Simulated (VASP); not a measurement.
# SrTl (P4/mmm) in VASP: notebook, part 2 of 2

VASP 6.6.1. The steps go on from the part before.

## (3) Single point, r2SCAN (strain -0.025 along x and y, +0.050 along z)

Contents of POSCAR:

```
SrTl
1.0
    3.9312000000      0.0000000000      0.0000000000
    0.0000000000      3.9312000000      0.0000000000
    0.0000000000      0.0000000000      4.2336000000
Sr Tl
1 1
Direct
    0.0000000000      0.0000000000      0.0000000000
    0.5000000000      0.5000000000      0.5000000000
```

Contents of INCAR.step1:

```
ALGO = Normal ; EDIFF = 1E-4
ENCUT = 520 ; GGA = PE
ISMEAR = 0 ; LASPH = True
LCHARG = False ; LREAL = False
LWAVE = True ; NBANDS = 18
NELM = 100 ; PREC = Accurate
SIGMA = 0.15
```

Contents of INCAR.step2:

```
ALGO = Normal ; EDIFF = 1E-7
ENCUT = 520 ; ISIF = 2
ISMEAR = 0 ; ISTART = 1
LASPH = True ; LCHARG = False
LMIXTAU = True ; LREAL = False
LWAVE = False ; METAGGA = R2SCAN
NBANDS = 18 ; NELM = 100
PREC = Accurate ; SIGMA = 0.15
```

Contents of KPOINTS:

```
k-points
0
Gamma
  12 12 12
```

Potentials or basis: VASP PAW PBE potentials, release 64 (Sr_sv, Tl_d).

Command:

```bash
$ cat potpaw_PBE.64/Sr_sv/POTCAR potpaw_PBE.64/Tl_d/POTCAR > POTCAR
$ cp INCAR.step1 INCAR
$ mpirun -np 1 vasp_std > vasp.out
$ cp INCAR.step2 INCAR
$ mpirun -np 1 vasp_std > vasp.out
```

OUTCAR:

```text
EDIFF = 1E-7
   ENCUT = 520
   ISIF = 2
   ISMEAR = 0
   ISTART = 1
   LASPH = True
   LREAL = False
   METAGGA = R2SCAN
   NELM = 100
   PREC = Accurate

 ion  position               nearest neighbor table
   1  0.000  0.000  0.000-   2 3.49   2 3.49   2 3.49   2 3.49   2 3.49   2 3.49   2 3.49   2 3.49

   2  0.500  0.500  0.500-   1 3.49   1 3.49   1 3.49   1 3.49   1 3.49   1 3.49   1 3.49   1 3.49

  LATTYP: Found a simple tetragonal cell.
 ALAT       =     3.9312000000
 C/A-ratio  =     1.0769230769

  Lattice vectors:

 A1 = (   3.9312000000,   0.0000000000,   0.0000000000)
 A2 = (   0.0000000000,   3.9312000000,   0.0000000000)
 A3 = (   0.0000000000,   0.0000000000,   4.2336000000)

Analysis of symmetry for initial positions (statically):
=====================================================================
 Subroutine PRICEL returns:
 Original cell was already a primitive cell.

 Routine SETGRP: Setting up the symmetry group for a
 simple tetragonal supercell.

 Subroutine GETGRP returns: Found 16 space group operations
 (whereof 16 operations were pure point group operations)
 out of a pool of 16 trial point group operations.

The static configuration has the point symmetry D_4h.

Analysis of symmetry for dynamics (positions and initial velocities):
=====================================================================
 Subroutine PRICEL returns:
 Original cell was already a primitive cell.

 Routine SETGRP: Setting up the symmetry group for a
 simple tetragonal supercell.

 Subroutine GETGRP returns: Found 16 space group operations
 (whereof 16 operations were pure point group operations)
 out of a pool of 16 trial point group operations.

The dynamic configuration has the point symmetry D_4h.

 Subroutine INISYM returns: Found 16 space group operations
 (whereof 16 operations are pure point group operations),
 and found     1 'primitive' translations

----------------------------------------------------------------------------------------

                                     Primitive cell

  volume of cell :      65.4275

  direct lattice vectors                    reciprocal lattice vectors
     3.931200000  0.000000000  0.000000000     0.254375254  0.000000000  0.000000000
     0.000000000  3.931200000  0.000000000     0.000000000  0.254375254  0.000000000
     0.000000000  0.000000000  4.233600000     0.000000000  0.000000000  0.236205593

  length of vectors
     3.931200000  3.931200000  4.233600000     0.254375254  0.254375254  0.236205593

  position of ions in fractional coordinates (direct lattice)
     0.000000000  0.000000000  0.000000000
     0.500000000  0.500000000  0.500000000

  ion indices of the primitive-cell ions
   primitive index   ion index
                 1           1
                 2           2

----------------------------------------------------------------------------------------

 KPOINTS: k-points

Automatic generation of k-mesh.
 Grid dimensions read from file:
 generate k-points for:   12   12   12

 Generating k-lattice:

  Cartesian coordinates                     Fractional coordinates (reciprocal lattice)
     0.021197938  0.000000000  0.000000000     0.083333333  0.000000000  0.000000000
     0.000000000  0.021197938  0.000000000     0.000000000  0.083333333  0.000000000
     0.000000000  0.000000000  0.019683799     0.000000000  0.000000000  0.083333333

  Length of vectors
     0.021197938  0.021197938  0.019683799

  Shift w.r.t. Gamma in fractional coordinates (k-lattice)
     0.000000000  0.000000000  0.000000000

 Subroutine IBZKPT returns following result:
 ===========================================

 Found    196 irreducible k-points:

 Following reciprocal coordinates:
            Coordinates               Weight
  0.000000  0.000000  0.000000      1.000000
  0.083333  0.000000  0.000000      4.000000
  0.166667  0.000000  0.000000      4.000000
  0.250000  0.000000  0.000000      4.000000
  0.333333  0.000000  0.000000      4.000000
  0.416667  0.000000  0.000000      4.000000
[... 16 lines left out ...]
  0.333333  0.333333  0.000000      4.000000
  0.416667  0.333333  0.000000      8.000000
 [... further k-points ...]
   k-points           NKPTS =    196   k-points in BZ     NKDIM =    196   number of bands    NBANDS=     18
   number of dos      NEDOS =    301   number of ions     NIONS =      2
   total plane-waves  NPLWV =  28800
   dimension x,y,z NGX =    30 NGY =   30 NGZ =   32
   dimension x,y,z NGXF=    60 NGYF=   60 NGZF=   64
   ions per type =               1   1
   NGX,Y,Z   is equivalent  to a cutoff of  12.69, 12.69, 12.57 a.u.
   NGXF,Y,Z  is equivalent  to a cutoff of  25.37, 25.37, 25.13 a.u.
 SYSTEM =  unknown system
   PREC   = accura    normal or accurate (medium, high low for compatibility)
   ISTART =      1    job   : 0-new  1-cont  2-samecut
   ICHARG =      0    charge: 1-file 2-atom 10-const
   ISPIN  =      1    spin polarized calculation?
   LNONCOLLINEAR =      F non collinear calculations
   LSORBIT =      F    spin-orbit coupling
   LASPH  =      T    aspherical Exc in radial PAW
   ENCUT  =  520.0 eV  38.22 Ry    6.18 a.u.   7.31  7.31  7.87*2*pi/ulx,y,z
   NELM   =    100;   NELMIN=  2; NELMDL=  0     # of ELM steps
   EDIFF  = 0.1E-06   stopping-criterion for ELM
   LREAL  =      F    real-space projection
   EDIFFG = 0.1E-05   stopping-criterion for IOM
   NSW    =      0    number of steps for IOM
   IBRION =     -1    ionic relax: 0-MD 1-quasi-New 2-CG
   NFREE  =      0    steps in history (QN), initial steepest desc. (CG)
   ISIF   =      2    stress and relaxation
   ISYM   =      2    0-nonsym 1-usesym 2-fastsym
   POTIM  = 0.5000    time-step for ionic-motion
   TEBEG  =    0.0;   TEEND  =   0.0 temperature during run
   PSTRESS=    0.0 pullay stress
   NELECT =      23.0000    total number of electrons
   NUPDOWN=      -1.0000    fix difference up-down
   EMIN   =  10.00;   EMAX   =-10.00  energy-range for DOS
   EFERMI =   0.00;   METHOD = LEGACY
   ISMEAR =     0;   SIGMA  =   0.15  broadening in eV -4-tet -1-fermi 0-gaus
   EFERMI_NEDOS =   21; number of points for ismear=-14 and -15
   IALGO  =     38    algorithm
   IMIX   =      4    mixing-type and parameters
     AMIX     =   0.40;   BMIX     =  1.00
     AMIX_MAG =   1.60;   BMIX_MAG =  1.00
  volume/ion in A,a.u.               =      32.71       220.76
  Fermi-wavevector in a.u.,A,eV,Ry     =   1.155396  2.183381 18.162950  1.334939
  Thomas-Fermi vector in A             =   2.292025
   LORBIT       =      0    0 simple, 1 ext, 2 COOP (PROOUT), +10 PAW based schemes
   METAGGA = R2SCAN    functional components
   LHFCALC =     F    Hartree Fock is set to
   AEXX    =    0.0000 exact exchange contribution
   IVDW    =     0    specifies the selected vdW correction
   LEPSILON=     F    determine dielectric tensor
   LRPA    =     F    only Hartree local field effects (RPA)
 non-spin polarized calculation
 Gauss-broadening in eV      SIGMA  =   0.15
  energy-cutoff  :      520.00
  volume of cell :       65.43
 maximum number of plane-waves:      1780
 NGX is ok and might be reduce to    30
   NGX = 15   NGY = 15   NGZ = 15

 number of electron      23.0000000 magnetization

 Free energy of the ion-electron system (eV)
  ---------------------------------------------------
  ext. energy  EPLUGINS =         0.00000000
  ---------------------------------------------------
  free energy    TOTEN  =       -69.30282336 eV

  energy without entropy =      -69.29065219  energy(sigma->0) =      -69.29673777

 E-fermi :   4.4721     XC(G=0):  -9.9195

 val. band max:        4.4658647817   @ k =   0.5000   0.0833   0.2500
 cond. band min:       4.4820552221   @ k =   0.2500   0.0000   0.3333
 fundamental gap:      0.0161904404
 Fermi energy:         4.4721463832

 k-point     1 :       0.0000    0.0000    0.0000
  band No.  band energies     occupation
      1     -32.8326      2.00000
      2     -14.1904      2.00000
      3     -14.1480      2.00000
      4     -14.1480      2.00000
      5      -7.5061      2.00000
      6      -7.4635      2.00000
[... 10 lines left out ...]
     17       9.8299      0.00000
     18       9.8299      0.00000
[... 463 lines left out ...]
 k-point    24 :       0.4167    0.3333    0.0000
  band No.  band energies     occupation
      1     -32.8077      2.00000
      2     -14.3608      2.00000
      3     -14.3078      2.00000
      4     -14.1474      2.00000
      5      -7.4544      2.00000
      6      -7.4151      2.00000
[... 10 lines left out ...]
     17      10.4517      0.00000
     18      10.6579      0.00000

 [... further k-points ...]

------------------------ aborting loop because EDIFF is reached ----------------------------------------

  FORCE on cell =-STRESS in cart. coord.  units (eV):
  Direction    XX          YY          ZZ          XY          YZ          ZX
  --------------------------------------------------------------------------------------
  -------------------------------------------------------------------------------------
  Total        0.5343058      0.5343058     -0.0109059      0.0000000     -0.0000000      0.0000000
  in kB       13.0839951     13.0839951     -0.2670618      0.0000000     -0.0000000      0.0000000
  external PRESSURE =       8.6336428 kB  Pullay stress =       0.0000000 kB

 VOLUME and BASIS-vectors are now :
 -----------------------------------------------------------------------------
  energy-cutoff  :      520.00
  volume of cell :       65.43
      direct lattice vectors                 reciprocal lattice vectors
     3.931200000  0.000000000  0.000000000     0.254375254  0.000000000  0.000000000
     0.000000000  3.931200000  0.000000000     0.000000000  0.254375254  0.000000000
     0.000000000  0.000000000  4.233600000     0.000000000  0.000000000  0.236205593

 POSITION                                       TOTAL-FORCE (eV/Angst)
 -----------------------------------------------------------------------------------
      0.00000      0.00000      0.00000         0.000000      0.000000      0.000000
      1.96560      1.96560      2.11680         0.000000      0.000000      0.000000
 -----------------------------------------------------------------------------------
    total drift:                                0.000000      0.000000      0.000000

  FREE ENERGIE OF THE ION-ELECTRON SYSTEM (eV)
  ---------------------------------------------------
  free  energy   TOTEN  =       -69.3028233602 eV

  energy  without entropy=      -69.2906521873  energy(sigma->0) =      -69.29673777
```

Run time: 11 min. Hardware: 1 thread of Intel Xeon 8259CL, shared host; peak memory 0.36 GiB.

What came out:

* Free energy: -69.3028 eV
* Pressure: 0.9 GPa
* Band gap on the k mesh: zero (an odd number of electrons rules out a gap without spin polarisation)

Stress tensor (GPa, compression positive):
```
 1.31  0.00  0.00
 0.00  1.31  0.00
 0.00  0.00 -0.03
```

Levels at points of the mesh, in eV from the Fermi level:
| k point | band 7 | band 8 | band 9 | band 10 | band 11 | band 12 | band 13 | band 14 | band 15 | band 16 |
| --- | --- | --- | --- | --- | --- | --- | --- | --- | --- | --- |
| (0.00, 0.00, 0.00) | -11.82 | -11.82 | -11.80 | -8.34 | 1.37 | 1.56 | 2.21 | 3.43 | 3.43 | 5.24 |
| (0.50, 0.00, 0.00) | -11.84 | -11.81 | -11.76 | -6.64 | -3.00 | 1.13 | 1.99 | 2.18 | 5.39 | 6.28 |
| (0.50, 0.50, 0.00) | -11.90 | -11.83 | -11.65 | -6.01 | -0.85 | -0.85 | 1.60 | 3.69 | 3.69 | 4.35 |
| (0.00, 0.00, 0.50) | -11.83 | -11.81 | -11.79 | -7.02 | -3.14 | 1.83 | 2.06 | 2.06 | 5.55 | 5.68 |
| (0.50, 0.00, 0.50) | -11.87 | -11.86 | -11.68 | -6.39 | -1.17 | -0.89 | 1.24 | 4.09 | 4.41 | 5.23 |
| (0.50, 0.50, 0.50) | -11.88 | -11.69 | -11.65 | -4.86 | -1.58 | -1.58 | -1.56 | 4.78 | 4.90 | 4.90 |

Caveat: the cell differs from its parent crystal (strain -0.025 along x and y, +0.050 along z); the PAW data sets were made with another functional, which shifts forces and pressure a little; spin-orbit coupling is left out, which moves the levels of the heavy elements.

The gap in the log of VASP goes by the Fermi energy; the results here count the filled bands.